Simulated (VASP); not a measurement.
# TlS (Pm-3m) in VASP: single point with HSE06

Aim: the single point of TlS with HSE06.

Everything below comes from runs of VASP 6.6.1. Logs are shortened: lines on timing, memory, paths and dates and some standing lists are left out, and cuts for length are marked.

## 1. The cell of the first run

Symmetry: Pm-3m, No. 221, cubic system. The conventional cell has a = 3.596 Å, b = 3.596 Å, c = 3.596 Å, α = 90.00°, β = 90.00°, γ = 90.00°. Tl (site symmetry m-3m) has 8 S at 3.11 Å and 6 Tl at 3.60 Å within 4.1 Å. S (site symmetry m-3m) has 8 Tl at 3.11 Å and 6 S at 3.60 Å within 4.1 Å.

## 2. Single point, HSE06

The input, POSCAR:

```
TlS
1.0
    3.5956350000      0.0000000000      0.0000000000
    0.0000000000      3.5956350000      0.0000000000
    0.0000000000      0.0000000000      3.5956350000
Tl S
1 1
Direct
    0.5000000000      0.5000000000      0.5000000000
    0.0000000000      0.0000000000      0.0000000000
```

The input, INCAR.step1:

```
PREC = Accurate
ENCUT = 400
EDIFF = 1E-5
ISMEAR = 0
SIGMA = 0.01
LREAL = F
LASPH = T
NELM = 120
ALGO = Normal
ISIF = 2
LWAVE = T
LCHARG = F
GGA = PE
NBANDS = 16
GGA_COMPAT = F
```

The input, INCAR.step2:

```
PREC = Accurate
ENCUT = 400
EDIFF = 1E-6
ISMEAR = 0
SIGMA = 0.01
LREAL = F
LASPH = T
NELM = 120
ALGO = Normal
ISIF = 2
LWAVE = F
LCHARG = F
GGA = PE
LHFCALC = T
HFSCREEN = 0.2079
PRECFOCK = Normal
ISTART = 1
NBANDS = 16
GGA_COMPAT = F
```

The input, KPOINTS:

```
regular mesh
0
Gamma
  5 5 5
```

Potentials or basis: VASP PAW PBE potentials, release 64 (Tl_d, S).

On the command line:

```
> cat potpaw_PBE.64/Tl_d/POTCAR potpaw_PBE.64/S/POTCAR > POTCAR
> cp INCAR.step1 INCAR
> mpirun -np 1 vasp_std > vasp.out
> cp INCAR.step2 INCAR
> mpirun -np 1 vasp_std > vasp.out
```

OUTCAR:

```text
PREC = Accurate
   ENCUT = 400
   EDIFF = 1E-6
   ISMEAR = 0
   LREAL = F
   LASPH = T
   NELM = 120
   ISIF = 2
   GGA = PE
   LHFCALC = T
   HFSCREEN = 0.2079
   PRECFOCK = Normal
   ISTART = 1

 ion  position               nearest neighbor table
   1  0.500  0.500  0.500-   2 3.11   2 3.11   2 3.11   2 3.11   2 3.11   2 3.11   2 3.11   2 3.11

   2  0.000  0.000  0.000-   1 3.11   1 3.11   1 3.11   1 3.11   1 3.11   1 3.11   1 3.11   1 3.11

  LATTYP: Found a simple cubic cell.
 ALAT       =     3.5956350000

  Lattice vectors:

 A1 = (   3.5956350000,   0.0000000000,   0.0000000000)
 A2 = (   0.0000000000,   3.5956350000,   0.0000000000)
 A3 = (   0.0000000000,   0.0000000000,   3.5956350000)

Analysis of symmetry for initial positions (statically):
=====================================================================
 Subroutine PRICEL returns:
 Original cell was already a primitive cell.

 Routine SETGRP: Setting up the symmetry group for a
 simple cubic supercell.

 Subroutine GETGRP returns: Found 48 space group operations
 (whereof 48 operations were pure point group operations)
 out of a pool of 48 trial point group operations.

The static configuration has the point symmetry O_h .

Analysis of symmetry for dynamics (positions and initial velocities):
=====================================================================
 Subroutine PRICEL returns:
 Original cell was already a primitive cell.

 Routine SETGRP: Setting up the symmetry group for a
 simple cubic supercell.

 Subroutine GETGRP returns: Found 48 space group operations
 (whereof 48 operations were pure point group operations)
 out of a pool of 48 trial point group operations.

The dynamic configuration has the point symmetry O_h .

 Subroutine INISYM returns: Found 48 space group operations
 (whereof 48 operations are pure point group operations),
 and found     1 'primitive' translations

----------------------------------------------------------------------------------------

                                     Primitive cell

  volume of cell :      46.4865

  direct lattice vectors                    reciprocal lattice vectors
     3.595635000  0.000000000  0.000000000     0.278114992  0.000000000  0.000000000
     0.000000000  3.595635000  0.000000000     0.000000000  0.278114992  0.000000000
     0.000000000  0.000000000  3.595635000     0.000000000  0.000000000  0.278114992

  length of vectors
     3.595635000  3.595635000  3.595635000     0.278114992  0.278114992  0.278114992

  position of ions in fractional coordinates (direct lattice)
     0.500000000  0.500000000  0.500000000
     0.000000000  0.000000000  0.000000000

  ion indices of the primitive-cell ions
   primitive index   ion index
                 1           1
                 2           2

----------------------------------------------------------------------------------------

 KPOINTS: regular mesh

Automatic generation of k-mesh.
 Grid dimensions read from file:
 generate k-points for:    5    5    5

 Generating k-lattice:

  Cartesian coordinates                     Fractional coordinates (reciprocal lattice)
     0.055622998  0.000000000  0.000000000     0.200000000  0.000000000  0.000000000
     0.000000000  0.055622998  0.000000000     0.000000000  0.200000000  0.000000000
     0.000000000  0.000000000  0.055622998     0.000000000  0.000000000  0.200000000

  Length of vectors
     0.055622998  0.055622998  0.055622998

  Shift w.r.t. Gamma in fractional coordinates (k-lattice)
     0.000000000  0.000000000  0.000000000

 Subroutine IBZKPT returns following result:
 ===========================================

 Found     10 irreducible k-points:

 Following reciprocal coordinates:
            Coordinates               Weight
  0.000000  0.000000  0.000000      1.000000
  0.200000  0.000000  0.000000      6.000000
  0.400000  0.000000  0.000000      6.000000
  0.200000  0.200000  0.000000     12.000000
  0.400000  0.200000  0.000000     24.000000
  0.400000  0.400000  0.000000     12.000000
  0.200000  0.200000  0.200000      8.000000
  0.400000  0.200000  0.200000     24.000000
  0.400000  0.400000  0.200000     24.000000
  0.400000  0.400000  0.400000      8.000000
   k-points           NKPTS =     10   k-points in BZ     NKDIM =    125   number of bands    NBANDS=     16
   number of dos      NEDOS =    301   number of ions     NIONS =      2
   total plane-waves  NPLWV =  13824
   dimension x,y,z NGX =    24 NGY =   24 NGZ =   24
   dimension x,y,z NGXF=    48 NGYF=   48 NGZF=   48
   ions per type =               1   1
   NGX,Y,Z   is equivalent  to a cutoff of  11.10, 11.10, 11.10 a.u.
   NGXF,Y,Z  is equivalent  to a cutoff of  22.19, 22.19, 22.19 a.u.
 SYSTEM =  unknown system
   PREC   = accura    normal or accurate (medium, high low for compatibility)
   ISTART =      1    job   : 0-new  1-cont  2-samecut
   ICHARG =      0    charge: 1-file 2-atom 10-const
   ISPIN  =      1    spin polarized calculation?
   LNONCOLLINEAR =      F non collinear calculations
   LSORBIT =      F    spin-orbit coupling
   LASPH  =      T    aspherical Exc in radial PAW
   ENCUT  =  400.0 eV  29.40 Ry    5.42 a.u.   5.86  5.86  5.86*2*pi/ulx,y,z
   NELM   =    120;   NELMIN=  2; NELMDL=  0     # of ELM steps
   EDIFF  = 0.1E-05   stopping-criterion for ELM
   LREAL  =      F    real-space projection
   EDIFFG = 0.1E-04   stopping-criterion for IOM
   NSW    =      0    number of steps for IOM
   IBRION =     -1    ionic relax: 0-MD 1-quasi-New 2-CG
   NFREE  =      0    steps in history (QN), initial steepest desc. (CG)
   ISIF   =      2    stress and relaxation
   ISYM   =      3    0-nonsym 1-usesym 2-fastsym
   POTIM  = 0.5000    time-step for ionic-motion
   TEBEG  =    0.0;   TEEND  =   0.0 temperature during run
   PSTRESS=    0.0 pullay stress
   NELECT =      19.0000    total number of electrons
   NUPDOWN=      -1.0000    fix difference up-down
   EMIN   =  10.00;   EMAX   =-10.00  energy-range for DOS
   EFERMI =   0.00;   METHOD = LEGACY
   ISMEAR =     0;   SIGMA  =   0.01  broadening in eV -4-tet -1-fermi 0-gaus
   EFERMI_NEDOS =   21; number of points for ismear=-14 and -15
   IALGO  =     38    algorithm
   IMIX   =      1    mixing-type and parameters
     AMIX     =   0.40;   BMIX     =  1.00
     AMIX_MAG =   1.60;   BMIX_MAG =  1.00
  volume/ion in A,a.u.               =      23.24       156.85
  Fermi-wavevector in a.u.,A,eV,Ry     =   1.214928  2.295880 20.082870  1.476049
  Thomas-Fermi vector in A             =   2.350331
   LORBIT       =      0    0 simple, 1 ext, 2 COOP (PROOUT), +10 PAW based schemes
   GGA     = PE    functional components
   LHFCALC =     T    Hartree Fock is set to
   PRECFOCK=normal    Normal, Fast or Accurate (Low or Medium for compatibility)
   ENCUT4O =  -1.0   cutoff for four orbital integrals eV
   NKREDX  =     1    reduce k-point grid by
   NKREDY  =     1    reduce k-point grid by
   NKREDZ  =     1    reduce k-point grid by
   AEXX    =    0.2500 exact exchange contribution
   HFSCREEN=    0.2079 screening length (either q_TF or 0.3 A-1)
   HFSCREENC=   0.2079 screening length for correlation (either q_TF or 0.3 A-1)
   ENCUTFOCK=  -1.0 apply spherical cutoff to Coloumb kernel
   IVDW    =     0    specifies the selected vdW correction
   LEPSILON=     F    determine dielectric tensor
   LRPA    =     F    only Hartree local field effects (RPA)
 non-spin polarized calculation
 Gauss-broadening in eV      SIGMA  =   0.01
  energy-cutoff  :      400.00
  volume of cell :       46.49
 maximum number of plane-waves:       861
 NGX is ok and might be reduce to    24
  NGX = 18; NGY = 18; NGZ = 18

 number of electron      19.0000009 magnetization

 Free energy of the ion-electron system (eV)
  ---------------------------------------------------
  ext. energy  EPLUGINS =         0.00000000
  ---------------------------------------------------
  free energy    TOTEN  =        -7.41577405 eV

  energy without entropy =       -7.41469228  energy(sigma->0) =       -7.41523317

 E-fermi :   5.1914     XC(G=0):  -8.5047

 val. band max:        4.8510100738   @ k =   0.4000   0.4000   0.0000
 cond. band min:       5.1918102640   @ k =   0.4000   0.2000   0.2000
 fundamental gap:      0.3408001902
 Fermi energy:         5.1914408348

 k-point     1 :       0.0000    0.0000    0.0000
  band No.  band energies     occupation
      1      -9.1560      2.00000
      2      -7.3400      2.00000
      3      -7.3400      2.00000
      4      -6.9376      2.00000
      5      -6.9376      2.00000
      6      -6.9376      2.00000
[... 8 lines left out ...]
     15      15.2650      0.00000
     16      20.0810      0.00000

 k-point     2 :       0.2000    0.0000    0.0000
  band No.  band energies     occupation
      1      -8.8525      2.00000
      2      -7.3292      2.00000
      3      -7.2394      2.00000
      4      -6.9929      2.00000
      5      -6.9929      2.00000
      6      -6.9323      2.00000
[... 8 lines left out ...]
     15      15.5468      0.00000
     16      19.8877      0.00000

 k-point     3 :       0.4000    0.0000    0.0000
  band No.  band energies     occupation
      1      -8.2266      2.00000
      2      -7.3115      2.00000
      3      -7.0979      2.00000
      4      -7.0801      2.00000
      5      -7.0801      2.00000
      6      -6.9238      2.00000
[... 8 lines left out ...]
     15      17.7639      0.00000
     16      19.5122      0.00000

 k-point     4 :       0.2000    0.2000    0.0000
  band No.  band energies     occupation
      1      -8.6349      2.00000
      2      -7.2785      2.00000
      3      -7.1727      2.00000
      4      -6.9919      2.00000
      5      -6.9754      2.00000
      6      -6.9700      2.00000
[... 8 lines left out ...]
     15      16.6584      0.00000
     16      18.2118      0.00000

 k-point     5 :       0.4000    0.2000    0.0000
  band No.  band energies     occupation
      1      -8.2870      2.00000
      2      -7.2482      2.00000
      3      -7.0650      2.00000
      4      -7.0242      2.00000
      5      -6.9682      2.00000
      6      -6.7963      2.00000
[... 8 lines left out ...]
     15      18.1842      0.00000
     16      19.2379      0.00000

 k-point     6 :       0.4000    0.4000    0.0000
  band No.  band energies     occupation
      1      -8.3732      2.00000
      2      -7.1914      2.00000
      3      -7.0427      2.00000
      4      -7.0365      2.00000
      5      -6.8541      2.00000
      6      -6.2648      2.00000
[... 8 lines left out ...]
     15      16.9752      0.00000
     16      18.4710      0.00000

 k-point     7 :       0.2000    0.2000    0.2000
  band No.  band energies     occupation
      1      -8.4695      2.00000
      2      -7.1650      2.00000
      3      -7.1650      2.00000
      4      -7.0395      2.00000
      5      -7.0395      2.00000
      6      -6.8441      2.00000
[... 8 lines left out ...]
     15      15.4019      0.00000
     16      19.6909      0.00000

 k-point     8 :       0.4000    0.2000    0.2000
  band No.  band energies     occupation
      1      -8.2277      2.00000
      2      -7.1578      2.00000
      3      -7.1342      2.00000
      4      -7.0424      2.00000
      5      -6.9761      2.00000
      6      -6.5977      2.00000
[... 8 lines left out ...]
     15      17.1291      0.00000
     16      18.0412      0.00000

 k-point     9 :       0.4000    0.4000    0.2000
  band No.  band energies     occupation
      1      -8.1741      2.00000
      2      -7.1470      2.00000
      3      -7.1259      2.00000
      4      -7.0561      2.00000
      5      -6.8484      2.00000
      6      -6.3281      2.00000
[... 8 lines left out ...]
     15      18.2554      0.00000
     16      18.5137      0.00000

 k-point    10 :       0.4000    0.4000    0.4000
  band No.  band energies     occupation
      1      -7.7657      2.00000
      2      -7.2606      2.00000
      3      -7.2606      2.00000
      4      -6.8412      2.00000
      5      -6.8412      2.00000
      6      -6.5660      2.00000
[... 8 lines left out ...]
     15      19.7824      0.00000
     16      19.7824      0.00000

------------------------ aborting loop because EDIFF is reached ----------------------------------------

  FORCE on cell =-STRESS in cart. coord.  units (eV):
  Direction    XX          YY          ZZ          XY          YZ          ZX
  --------------------------------------------------------------------------------------
  -------------------------------------------------------------------------------------
  Total       -0.6979018     -0.6979018     -0.6979018      0.0000000      0.0000000      0.0000000
  in kB      -24.0534887    -24.0534887    -24.0534887      0.0000000      0.0000000      0.0000000
  external PRESSURE =     -24.0534887 kB  Pullay stress =       0.0000000 kB

 VOLUME and BASIS-vectors are now :
 -----------------------------------------------------------------------------
  energy-cutoff  :      400.00
  volume of cell :       46.49
      direct lattice vectors                 reciprocal lattice vectors
     3.595635000  0.000000000  0.000000000     0.278114992  0.000000000  0.000000000
     0.000000000  3.595635000  0.000000000     0.000000000  0.278114992  0.000000000
     0.000000000  0.000000000  3.595635000     0.000000000  0.000000000  0.278114992

 POSITION                                       TOTAL-FORCE (eV/Angst)
 -----------------------------------------------------------------------------------
      1.79782      1.79782      1.79782         0.000000      0.000000      0.000000
      0.00000      0.00000      0.00000         0.000000      0.000000      0.000000
 -----------------------------------------------------------------------------------
    total drift:                               -0.000001     -0.000000      0.000001

  FREE ENERGIE OF THE ION-ELECTRON SYSTEM (eV)
  ---------------------------------------------------
  free  energy   TOTEN  =        -7.4157740505 eV

  energy  without entropy=       -7.4146922839  energy(sigma->0) =       -7.41523317
```

Run time: 17 min. Hardware: 1 thread of Intel Xeon 8259CL, shared host; peak memory 0.25 GiB.

What came out:

| Item | Value |
| --- | --- |
| Free energy | -7.4158 eV |
| Pressure | -2.4 GPa |
| Band gap on the k mesh | zero (an odd number of electrons rules out a gap without spin polarisation) |

Levels at points of the mesh, in eV from the Fermi level:
| k point | band 6 | band 7 | band 8 | band 9 | band 10 | band 11 | band 12 | band 13 |
| --- | --- | --- | --- | --- | --- | --- | --- | --- |
| (0.00, 0.00, 0.00) | -12.13 | -4.41 | -1.49 | -1.49 | -1.49 | 7.31 | 7.31 | 10.07 |

Caveat: the PAW data sets were made with another functional, which shifts forces and pressure a little; spin-orbit coupling is left out, which moves the levels of the heavy elements; an odd number of electrons without spin polarisation forces a metal; a magnetic or distorted state may lie lower.

The gap in the log of VASP goes by the Fermi energy; the results here count the filled bands.